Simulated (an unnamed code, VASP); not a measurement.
# Cross-check of TiFe between VASP and the unnamed code, part 2 of 2

One calculation is typed for both programs; each brings its own data sets and cutoff. How far apart do they land? The cell is taken from a series of VASP runs on this material, whose earlier steps may have relaxed, scaled or displaced it; both programs get it as it stands.

VASP 6.6.1 and the unnamed code.

So far: The structure; VASP: relaxation of cell and atoms, PBEsol.

**3. The unnamed code: relaxation of cell and atoms, PBEsol**

Level of this step: the unnamed code beside VASP: Kohn-Sham DFT, plane waves, PBEsol (unnamed code).

The unnamed code runs on its default PAW (the set named soft_2) files.

The same cell, functional, mesh and smearing now go to the unnamed code, which takes its cutoff from its data sets.

Contents of input.yaml:

```yaml
crystal:
  lattice:
    - [2.9132997678, 0.0, 0.0]
    - [0.0, 2.9132997678, 0.0]
    - [0.0, 0.0, 2.9132997678]
  atoms:
    - { symbol: Fe, position: [0.0, 0.0, 0.0], spin: 3.0 }
    - { symbol: Ti, position: [0.5, 0.5, 0.5], spin: 1.0 }
hamiltonian:
  xc: pbesol
  pseudopotentials: { kind: paw }
magnetization:
  spin_polarized: true
kpoints:
  mp_grid: { grid: [16, 16, 16] }
scf:
  occupations: { method: methfessel_paxton, width: 0.15 }
relax:
  f_tol: 0.01
  max_steps: 60
  cell: { stress_tol: 0.05 }
output:
  forces: true
  stress: true
```

Command:

```
> dft run input.yaml --threads 4 --pin off --max-ram 9216MiB --backend cpu --events-out ev --progress --plain --runs-dir out
```

Numbers of over 12 decimals in the logs are rounded to 6 here.

What it wrote:

```text
Engine: dft, aarch64-unknown-linux-gnu
Pseudopotentials: kind: paw
Pseudopotential: Fe, paw, valence charge 16, recommended cutoff 420 eV (normal), Fe.paw
Pseudopotential: Ti, paw, valence charge 12, recommended cutoff 420 eV (normal), Ti.paw
Functional definition: PBEsol
  exchange = pbesol_x
  correlation = pbesol_c
Crystal: 2 atoms, lattice volume = 24.726 Å³
Basis set: ecut = 420 eV, 461 PW (Γ), exchange–correlation on 40×40×40 points (8 copies of the dense FFT grid, shifted against one another)
Bands: 20, of which v1, the nominal top of the filled ones, is band 14 counted from 1 (13 counted from 0)
Symmetry: 48 space group operations
Space group: Pm-3m (ITA 221), of the structure as read, at distance tolerance 2.9e-5 Å
Magnetic group: BNS 221.92 (UNI 1594), of the structure as read, at distance tolerance 2.9e-5 Å
k-points: 165 of 4096
Non-local potential: Fe, projectors of the file, l = 0: 3, l = 1: 2, l = 2: 3, l = 3: 1
Non-local potential: Ti, projectors of the file, l = 0: 3, l = 1: 2, l = 2: 3, l = 3: 1
PAW form: soft (Blöchl's): semilocal exchange-correlation on the pseudo side does not see the compensation charge
PAW frozen core: Fe, regenerated for the run's functional, and the local potential with it (the file was generated under x = pbe(κ = 0.804, μ = 0.219515), c = pbe(β = 0.066725))
PAW frozen core: Ti, regenerated for the run's functional, and the local potential with it (the file was generated under x = pbe(κ = 0.804, μ = 0.219515), c = pbe(β = 0.066725))
PAW one-centre angular grid: Fe, 590 points (default); XC on 64 Gauss nodes
PAW one-centre angular grid: Ti, 590 points (default); XC on 64 Gauss nodes
Initial density: superposition of atomic densities (chi_scale 0.1, normalization cell)
Starting moments: Σ|m| = 4 μB on 2 of 2 sites
Initial wavefunctions: pseudopotential atomic-orbital guess
Functional: x = pbesol(κ = 0.804, μ = 0.123457), c = pbesol(β = 0.046)
SCF iter   1: F=—  HF=-6922.143467 eV  |F-HF|=—  |Δ(HF+E_count)|=         —  Δρ=1.14e-1 (↑1.14e-1 ↓4.15e-2)  dr2=2.30e0  dr2_m=9.69e-1  M=2.160 μB ∫|m|=2.311 μB  β_m=0.30  ethr=3.10e-3  ⟨swp⟩=4.2  Hψ=24134  notcnv=0
Mixer restart at iter 1: flushing history
preconditioner: auto → none  [metal: Δε(μ)=0.000 eV  Ē_g=6.120 eV  σ=0.150 eV  W_gap=0.00  n_scr=6 (ndim 8)  ℏωp=25.9 eV  f_vac=0.000  D(μ)=2.42/eV (n_scr^D=26)  sad-step TF]
SCF iter   2: F=—  HF=-6921.615899 eV  |F-HF|=—  |Δ(HF+E_count)|=   5.28e-1  Δρ=7.20e-2 (↑7.20e-2 ↓3.99e-2)  dr2=6.46e-1  dr2_m=6.23e-1  M=1.949 μB ∫|m|=2.238 μB  β_m=0.51  ethr=3.10e-3  ⟨swp⟩=2.5  Hψ=13129  notcnv=0  defer=206
SCF iter   3: F=—  HF=-6922.850575 eV  |F-HF|=—  |Δ(HF+E_count)|=    1.23e0  Δρ=7.79e-2 (↑7.79e-2 ↓3.86e-2)  dr2=1.40e0  dr2_m=4.84e-1  M=1.251 μB ∫|m|=2.177 μB  β_m=0.45  ethr=2.31e-3  ⟨swp⟩=3.2  Hψ=14374  notcnv=0  defer=205
SCF iter   4: F=—  HF=-6923.145456 eV  |F-HF|=—  |Δ(HF+E_count)|=   2.95e-1  Δρ=3.80e-2 (↑2.91e-2 ↓3.80e-2)  dr2=3.59e-2  dr2_m=2.46e-1  M=0.831 μB ∫|m|=2.157 μB  β_m=0.68  ethr=2.31e-3  ⟨swp⟩=2.7  Hψ=13306  notcnv=0  defer=256
SCF iter   5: F=—  HF=-6923.944538 eV  |F-HF|=—  |Δ(HF+E_count)|=         —  Δρ=9.63e-2 (↑9.63e-2 ↓8.60e-2)  dr2=2.47e-2  dr2_m=1.87e0  M=0.017 μB ∫|m|=0.690 μB  β_m=1.00  ethr=1.28e-4  ⟨swp⟩=2.1  Hψ=11749  notcnv=0  defer=258
Mixer restart at iter 5: flushing history
SCF iter   6: F=—  HF=-6923.743094 eV  |F-HF|=—  |Δ(HF+E_count)|=   2.01e-1  Δρ=3.58e-2 (↑1.06e-2 ↓3.58e-2)  dr2=4.40e-1  dr2_m=3.66e-2  M=0.027 μB ∫|m|=0.445 μB  β_m=0.68  ethr=1.79e-4  ⟨swp⟩=2.5  Hψ=14344  notcnv=0  defer=309
SCF iter   7: F=—  HF=-6924.029140 eV  |F-HF|=—  |Δ(HF+E_count)|=   2.86e-1  Δρ=7.49e-2 (↑7.49e-2 ↓4.51e-2)  dr2=3.01e0  dr2_m=5.13e-2  M=-0.005 μB ∫|m|=0.253 μB  β_m=0.35  ethr=1.79e-4  ⟨swp⟩=3.0  Hψ=16662  notcnv=0  defer=254  recentre
SCF iter   8: F=—  HF=-6923.702388 eV  |F-HF|=—  |Δ(HF+E_count)|=   3.27e-1  Δρ=1.97e-2 (↑7.07e-3 ↓1.97e-2)  dr2=3.51e-2  dr2_m=4.03e-2  M=0.013 μB ∫|m|=0.308 μB  β_m=0.21  ethr=1.79e-4  ⟨swp⟩=2.6  Hψ=15867  notcnv=0  defer=280
SCF iter   9: F=—  HF=-6923.699141 eV  |F-HF|=—  |Δ(HF+E_count)|=   3.25e-3  Δρ=1.03e-2 (↑8.97e-3 ↓1.03e-2)  dr2=6.95e-4  dr2_m=2.09e-2  M=0.007 μB ∫|m|=0.222 μB  β_m=0.27  ethr=1.25e-4  ⟨swp⟩=1.7  Hψ=9807  notcnv=0  defer=269
SCF iter  10: F=—  HF=-6923.701101 eV  |F-HF|=—  |Δ(HF+E_count)|=   1.96e-3  Δρ=3.71e-3 (↑2.76e-3 ↓3.71e-3)  dr2=3.20e-3  dr2_m=1.44e-3  M=0.002 μB ∫|m|=0.090 μB  β_m=0.70  ethr=2.48e-6  ⟨swp⟩=2.0  Hψ=11212  notcnv=0  defer=268
SCF iter  11: F=—  HF=-6923.700236 eV  |F-HF|=—  |Δ(HF+E_count)|=   8.65e-4  Δρ=5.93e-3 (↑5.93e-3 ↓4.66e-3)  dr2=4.36e-4  dr2_m=6.25e-3  M=-0.004 μB ∫|m|=0.097 μB  β_m=0.59  ethr=2.48e-6  ⟨swp⟩=2.3  Hψ=12934  notcnv=0  defer=268
SCF iter  12: F=—  HF=-6923.700050 eV  |F-HF|=—  |Δ(HF+E_count)|=   1.86e-4  Δρ=2.34e-3 (↑2.34e-3 ↓1.93e-3)  dr2=5.28e-5  dr2_m=1.02e-3  M=-0.002 μB ∫|m|=0.039 μB  β_m=0.79  ethr=1.56e-6  ⟨swp⟩=2.0  Hψ=9813  notcnv=0  defer=266
SCF iter  13: F=—  HF=-6923.700020 eV  |F-HF|=—  |Δ(HF+E_count)|=   3.01e-5  Δρ=5.65e-4 (↑5.65e-4 ↓3.58e-4)  dr2=1.03e-5  dr2_m=4.73e-5  M=-0.000 μB ∫|m|=0.009 μB  β_m=0.87  ethr=1.89e-7  ⟨swp⟩=2.4  Hψ=11177  notcnv=0  defer=265
[...]
SCF iter  17: F=—  HF=-6923.697126 eV  |F-HF|=—  |Δ(HF+E_count)|=   1.42e-3  S|Δr|=    0.00e0  Δρ=1.04e-4 (↑1.00e-4 ↓1.04e-4)  dr2=8.43e-6  dr2_m=8.75e-10  M=-0.000 μB ∫|m|=0.000 μB  β_m=0.60  ethr=2.19e-10  ⟨swp⟩=4.2  Hψ=18620  notcnv=0  defer=255
SCF iter  18: F=—  HF=-6923.697125 eV  |F-HF|=—  |Δ(HF+E_count)|=   5.34e-7  S|Δr|=    0.00e0  Δρ=1.10e-5 (↑1.10e-5 ↓1.01e-5)  dr2=1.24e-7  dr2_m=4.78e-10  M=-0.000 μB ∫|m|=0.000 μB  β_m=0.50  ethr=2.19e-10  ⟨swp⟩=2.0  Hψ=11069  notcnv=0  defer=253
SCF iter  19: F=—  HF=-6923.697125 eV  |F-HF|=—  |Δ(HF+E_count)|=   2.70e-8  S|Δr|=    0.00e0  Δρ=3.96e-6 (↑3.96e-6 ↓1.44e-6)  dr2=9.10e-9  dr2_m=4.00e-10  M=-0.000 μB ∫|m|=0.000 μB  β_m=0.65  ethr=2.19e-10  ⟨swp⟩=3.3  Hψ=17481  notcnv=0
SCF iter  20: F=—  HF=-6923.697125 eV  |F-HF|=—  |Δ(HF+E_count)|=  4.55e-10  S|Δr|=    0.00e0  Δρ=1.66e-6 (↑1.66e-6 ↓5.71e-7)  dr2=3.80e-10  dr2_m=2.72e-10  M=-0.000 μB ∫|m|=0.000 μB  β_m=0.82  ethr=3.25e-11  ⟨swp⟩=2.1  Hψ=12602  notcnv=0
SCF iter  21: F=—  HF=-6923.697125 eV  |F-HF|=—  |Δ(HF+E_count)|=  1.97e-10  S|Δr|=    0.00e0  Δρ=1.75e-6 (↑4.00e-7 ↓1.75e-6)  dr2=1.10e-9  dr2_m=1.06e-10  M=-0.000 μB ∫|m|=0.000 μB  β_m=0.82  ethr=1.36e-12  ⟨swp⟩=2.0  Hψ=12223  notcnv=0
SCF iter  22: F=-6923.697125 eV  HF=-6923.697125 eV  |F-HF|=4.09e-11  |Δ(HF+E_count)|=  2.91e-11  S|Δr|=    0.00e0  Δρ=2.43e-7 (↑2.43e-7 ↓1.69e-7)  dr2=4.37e-11  dr2_m=3.51e-13  M=-0.000 μB ∫|m|=0.000 μB  ethr=1.36e-12  ⟨swp⟩=2.0  Hψ=12244  notcnv=0
WARN: the starting moments were not kept: the SCF closed with an absolute magnetisation of 2.8e-6 μB, where they sum to 4 μB in size (2 sites). That is at most 0.1 of that sum. Measured as dr2_m measures the in/out step, that magnetisation stands 4.5e-12 eV from none, at or under the dr2_threshold of 1.0e-7 eV: it is no larger than a step whose dr2_m would equal this threshold. The system may hold no moment; this SCF [...]
SCF 1 converged in 22 iterations: F = -6923.697125 eV  dr2 = 4.37e-11
  greatest PAW one-centre occupation: 1.000 electrons in one spin orbital (limit 2), on the Fe atom at site 0 (counted from 0), in its partial waves of l = 0
relax step   1: F+E_penalty+E_count = -6923.69712511 eV  Δ(F+E_penalty+E_count) = +0.000e0 eV  max|allowed force component| = 9.729e-30 eV/Å  Δτ_max = 0.0000 Å  P = +0.604 GPa  Ω = 24.726 Å³  (22 SCF iters, dr2 threshold 1.00e-7 eV, accepted)
[...]
relax step   2: F+E_penalty+E_count = -6923.69723178 eV  Δ(F+E_penalty+E_count) = -1.067e-4 eV  max|allowed force component| = 1.828e-29 eV/Å  Δτ_max = 0.0000 Å  P = +0.061 GPa  Ω = 24.789 Å³  energy of the carried Pulay correction = -2.384e-5 eV  (10 SCF iters, dr2 threshold 2.00e-7 eV, accepted)
[...]
relax step   3: F+E_penalty+E_count = -6923.69723046 eV  Δ(F+E_penalty+E_count) = +1.319e-6 eV  max|allowed force component| = 2.866e-29 eV/Å  Δτ_max = 0.0000 Å  P = +0.000 GPa  Ω = 24.796 Å³  energy of the carried Pulay correction = -2.650e-5 eV  (8 SCF iters, dr2 threshold 9.17e-9 eV, accepted)
[...]
relax step   4: F+E_penalty+E_count = -6923.69725750 eV  Δ(F+E_penalty+E_count) = -2.703e-5 eV  max|allowed force component| = 1.104e-29 eV/Å  Δτ_max = 0.0000 Å  P = +0.002 GPa  Ω = 24.796 Å³  stress off target by 2.46e-3 GPa  SCF on the basis re-selected at this cell (its energy is not comparable with the rows above)  (5 SCF iters)
basis re-selected at this cell: Δ(F+E_penalty+E_count) = -2.703e-5 eV, ΔP = +0.002 GPa vs the last step (what re-selecting the basis moved, of the pressure what is left beyond the Pulay correction that the steps carried, after the strain that the cell walked since its last selection, with what the two solves' SCF thresholds leave and, on support functions, any second-order correction that the steps lacked; it is no m [...]
SCF converged after 5 iterations
Stability not checked: this state was not tested for a lower state beside it, because cold or Methfessel-Paxton smearing, or corrected tetrahedra, fill the levels in a way that the test cannot read (fill_not_monotonic; see scf.lower_state_search)
Magnetization: -0.0000 μB (14.0000 up, 14.0000 down)
Absolute magnetization: 0.0000 μB (∫|ρ↑−ρ↓|, with the PAW one-centre terms)
Spin contamination: 0.0000 ħ² per cell (⟨S²⟩ above its minimum at these occupations)
Per-site moments (μB) at R_I (Å): [(-9.93902514211676e-7, 1.041717), (6.040476863020767e-7, 1.041717)]
Free energy (F): -6923.697257 eV
Harris-Foulkes:  -6923.697257 eV  (|F-HF|=9.09e-13)
Internal energy: -6923.698291 eV  (E = F + TS)
E sigma→0 (E₀):  -6923.697516 eV
Entropy (-TS):   0.001034 eV (0.517 meV/atom)
Fermi energy:    18.132897 eV
--- Per-component energies (eV) ---
  E_band       = -321.422998
  E_kinetic    = 632.387051
  E_local      = -2855.163499  (includes V_loc(G=0)·N_el)
  E_nonlocal   = 223.392100
  E_hartree    = 1210.734066
  E_xc         = -216.988728
  E_vxc        = -277.159633  (∫ρ·V_xc dr)
  E_paw        = -2355.905518  (= ΣΔE_a)
  E_vpaw       = -466.348065  (= ΣTr[D̂ρ^β])
  E_aug_tail   = 0.000935  (compensation charges beyond the density's cutoff)
  E_ewald      = -3562.473284
  E_core_change = 0.318586  (= ΣΔE_core)
  E_smearing   = 0.001034  (= −TS)
  E_closure    = -0.000000  (closes the sum)
  Σ components = -6923.697257   (vs F -6923.697257, Δ=0.00e0)
--- Forces (eV/Å), atoms counted from 1 ---
  atom   1  Fe     0.00000000    -0.00000000    -0.00000000
  atom   2  Ti     0.00000000    -0.00000000     0.00000000
  max |Σ_I F_I| component: 2.84e-29 eV/Å
--- Stress (GPa, compression-positive) ---
        0.002458       0.000000       0.000000
        0.000000       0.002458      -0.000000
        0.000000      -0.000000       0.002458
  P = ⅓ Tr σ = 0.0025 GPa (0.025 kbar)
--- Relaxed structure (3 steps of the walk, 3 accepted, 1 SCFs on fresh bases) ---
  F+E_penalty+E_count = -6923.69725750 eV   max|allowed force component| = 1.104e-29 eV/Å   (the final SCF, on the basis selected at the relaxed cell)
  cell:  # Å, volume = 24.7962 Å³
    - [2.916051, 0, 0]
    - [0, 2.916051, 0]
    - [0, 0, 2.916051]
  atoms:
    - { symbol: Fe, position: [0, 0, 0] }
    - { symbol: Ti, position: [0.500000, 0.500000, 0.500000] }
```

The job ended after 10 s (4 threads of Arm Neoverse V2, shared host; peak memory 0.45 GiB; 38 s of CPU time).

**4. Differences**

Known differences besides the potentials themselves: both relaxations stop at a tolerance, which leaves soft axes loose, and VASP keeps its plane-wave basis; the data sets hold 28 valence electrons in the unnamed code (default PAW (the set named soft_2) files) and 20 in VASP; the cutoff is 420 eV in the unnamed code and 450 eV in VASP; the unnamed code makes its cores anew for this functional, VASP keeps those of its PBE data sets; VASP leaves aspherical gradient terms in its spheres out (LASPH is not set), the unnamed code keeps them; the unnamed code adds a Pulay correction to the stress that steers its cell, VASP none. Total energies have different zeros and are not compared.

Both answers:

```
                                         quantity  unnamed  VASP  difference
                                      volume (Å³)   24.80  24.70     +0.37 %
edge a after relaxation, in the typed setting (Å)   2.916  2.912     +0.13 %
```

The walks stopped with 0.00 GPa left in the unnamed code and 0.02 GPa in VASP; each walk ends within a tolerance, so the volume difference is uncertain by about these residues over the bulk modulus, most in soft cells.

**5. VASP: relaxation of cell and atoms, PBE**

The relaxed volume is the usual yardstick between codes: its relative difference is about their pressure difference at one cell divided by the bulk modulus. The cell compared in this pair holds 25.67 Å³, against 24.73 Å³ for the pair before.

Contents of INCAR:

```
SYSTEM = TiFe
PREC = Accurate
ENCUT = 450
EDIFF = 1E-06
NELM = 100
ISMEAR = 1
SIGMA = 0.15
LREAL = .FALSE.
ALGO = Normal
GGA = PE
NBANDS = 17
ISPIN = 2
MAGMOM = 3 1
LMAXMIX = 4
LORBIT = 11
LWAVE = .FALSE.
LCHARG = .FALSE.
KPAR = 4
IBRION = 2
NSW = 50
ISIF = 3
EDIFFG = -0.004
```

Contents of POSCAR:

```
TiFe
1.0
    2.9497472847      0.0000000000      0.0000000000
    0.0000000000      2.9497472847      0.0000000000
    0.0000000000      0.0000000000      2.9497472847
Fe Ti
1 1
Direct
    0.0000000000      0.0000000000      0.0000000000
    0.5000000000      0.5000000000      0.5000000000
```

Contents of KPOINTS:

```
Automatic mesh
0
Gamma
16 16 16
0 0 0
```

Potentials, in the order of the species: Fe and Ti_sv (PBE family, release 64).

Command:

```
> mpirun -np 4 vasp_std
```

What it wrote:

```text
[banner, memory and clock lines left out]
running    4 mpi-ranks, on    1 nodes
[...]
LDA part: xc-table for (Slater+PW92), standard interpolation
 POSCAR, INCAR and KPOINTS ok, starting setup
[...]
entering main loop
       N       E                     dE             d eps       ncg     rms          rms(c)
DAV:   1     0.153512402923E+03    0.15351E+03   -0.95818E+03 11468   0.139E+03
DAV:   2    -0.491247848072E+01   -0.15842E+03   -0.15310E+03 11603   0.338E+02
DAV:   3    -0.175527264851E+02   -0.12640E+02   -0.12445E+02 17700   0.904E+01
DAV:   4    -0.180659165859E+02   -0.51319E+00   -0.51097E+00 13760   0.148E+01
[...]
DAV:  16    -0.169262631538E+02   -0.66350E-05   -0.41440E-05 16979   0.499E-02    0.110E-02
DAV:  17    -0.169262648546E+02   -0.17008E-05   -0.10931E-05 11841   0.259E-02    0.629E-03
DAV:  18    -0.169262657859E+02   -0.93135E-06   -0.68379E-06  8929   0.219E-02
   1 F= -.16926266E+02 E0= -.16926577E+02  d E =-.169263E+02  mag=     0.0001
[... from here on, the cycles between the ionic steps are left out ...]
   2 F= -.16926260E+02 E0= -.16926574E+02  d E =0.539415E-05  mag=     0.0000
   3 F= -.16926267E+02 E0= -.16926579E+02  d E =-.115798E-05  mag=     0.0000
   4 F= -.16926267E+02 E0= -.16926578E+02  d E =-.109862E-05  mag=     0.0000
   5 F= -.16926267E+02 E0= -.16926578E+02  d E =-.817556E-06  mag=    -0.0000
[...]
reached required accuracy - stopping structural energy minimisation
```

Hardware: 4 MPI ranks of AMD EPYC 9R14 (Zen 4), shared host.

Parts of OUTCAR (step 5):

```text
  Total       -0.0009547     -0.0009547     -0.0009547      0.0000000      0.0000000      0.0000000
  in kB       -0.0596026     -0.0596026     -0.0596026      0.0000000      0.0000000      0.0000000
  external PRESSURE =      -0.0596026 kB  Pullay stress =       0.0000000 kB

 POSITION                                       TOTAL-FORCE (eV/Angst)
 -----------------------------------------------------------------------------------
      0.00000      0.00000      0.00000        -0.000000      0.000000      0.000000
      1.47483      1.47483      1.47483         0.000000     -0.000000      0.000000
 -----------------------------------------------------------------------------------
    total drift:                               -0.000000      0.000000      0.000000

  FREE ENERGIE OF THE ION-ELECTRON SYSTEM (eV)
  ---------------------------------------------------
  free  energy   TOTEN  =       -16.9262666035 eV

  energy  without entropy=      -16.9272011835  energy(sigma->0) =      -16.92657813

 magnetization (x)
# of ion       s       p       d       tot
------------------------------------------
    1        0.000  -0.000   0.000   0.000
    2       -0.000  -0.000  -0.000  -0.000
--------------------------------------------------
tot         -0.000  -0.000   0.000   0.000

[... 2 parts as in an earlier step ...]

[... 2 further parts left out ...]
[key lines of the parts left out:]
E-fermi :   8.5289
```

**6. The unnamed code: relaxation of cell and atoms, PBE**

The same cell, functional, mesh and smearing now go to the unnamed code, which takes its cutoff from its data sets.

The cell is taken from a series of VASP runs on this material, whose earlier steps may have relaxed, scaled or displaced it; both programs get it as it stands.

input.yaml, the sections that differ from step 3:

```yaml
crystal:
  lattice:
    - [2.9497472847, 0.0, 0.0]
    - [0.0, 2.9497472847, 0.0]
    - [0.0, 0.0, 2.9497472847]
  atoms:
    - { symbol: Fe, position: [0.0, 0.0, 0.0], spin: 3.0 }
    - { symbol: Ti, position: [0.5, 0.5, 0.5], spin: 1.0 }
hamiltonian:
  xc: pbe
  pseudopotentials: { kind: paw }
# magnetization, kpoints, scf, relax, output: as in step 3
```

Command:

```
> dft run input.yaml --threads 4 --pin off --max-ram 9216MiB --backend cpu --events-out ev --progress --plain --runs-dir out
```

What it wrote:

```text
[...]
Crystal: 2 atoms, lattice volume = 25.666 Å³
Basis set: ecut = 420 eV, 485 PW (Γ), exchange–correlation on 40×40×40 points (8 copies of the dense FFT grid, shifted against one another)
Bands: 20, of which v1, the nominal top of the filled ones, is band 14 counted from 1 (13 counted from 0)
Symmetry: 48 space group operations
[...]
0.000000       0.034676      -0.000000
        0.000000      -0.000000       0.034676
  P = ⅓ Tr σ = 0.0347 GPa (0.347 kbar)
--- Relaxed structure (2 steps of the walk, 2 accepted, 1 SCFs on fresh bases) ---
[...]
cell:  # Å, volume = 25.7701 Å³
    - [2.953737, 0, 0]
    - [0, 2.953737, 0]
    - [0, 0, 2.953737]
  atoms:
    - { symbol: Fe, position: [0, 0, 0] }
    - { symbol: Ti, position: [0.500000, 0.500000, 0.500000] }
[key lines of the parts left out:]
SCF converged after 6 iterations
Magnetization: -0.0000 μB (14.0000 up, 14.0000 down)
Free energy (F): -6981.007827 eV
Fermi energy:    17.500138 eV
```

Elapsed: 9 s, on 4 threads; peak memory 0.45 GiB.

**7. Side by side**

Both answers:

```
                                         quantity  unnamed  VASP  difference
                                      volume (Å³)   25.77  25.66     +0.41 %
edge a after relaxation, in the typed setting (Å)   2.954  2.950     +0.14 %
```

The walks stopped with 0.03 GPa left in the unnamed code and -0.01 GPa in VASP; each walk ends within a tolerance, so the volume difference is uncertain by about these residues over the bulk modulus, most in soft cells.

**8. What came out**

```json
{
  "difference in volume (relaxation of cell and atoms, PBEsol)": "0.37 %",
  "difference in volume (relaxation of cell and atoms, PBE)": "0.41 %"
}
```

**Reading.** The difference in volume is 0.41 % (relaxation of cell and atoms, PBE), within the 1.2 % picked in this series as the mark of a large difference, as far as the stopping tolerances let one tell. How closely two codes agree says nothing of how well the functional describes the real material.

[Lines on the potential files, build, host, timing and source positions are cut from VASP's logs without a mark.]

[Logs are printed without paths, hosts, clocks, repeated set-up lines and the standing remarks that a program may print on its own settings, such as how far it seeks lower states.]

[Hosts, paths, dates, database ids (printed as entryN), source tags and the programs' standing remarks are cut or masked in the printed files.]
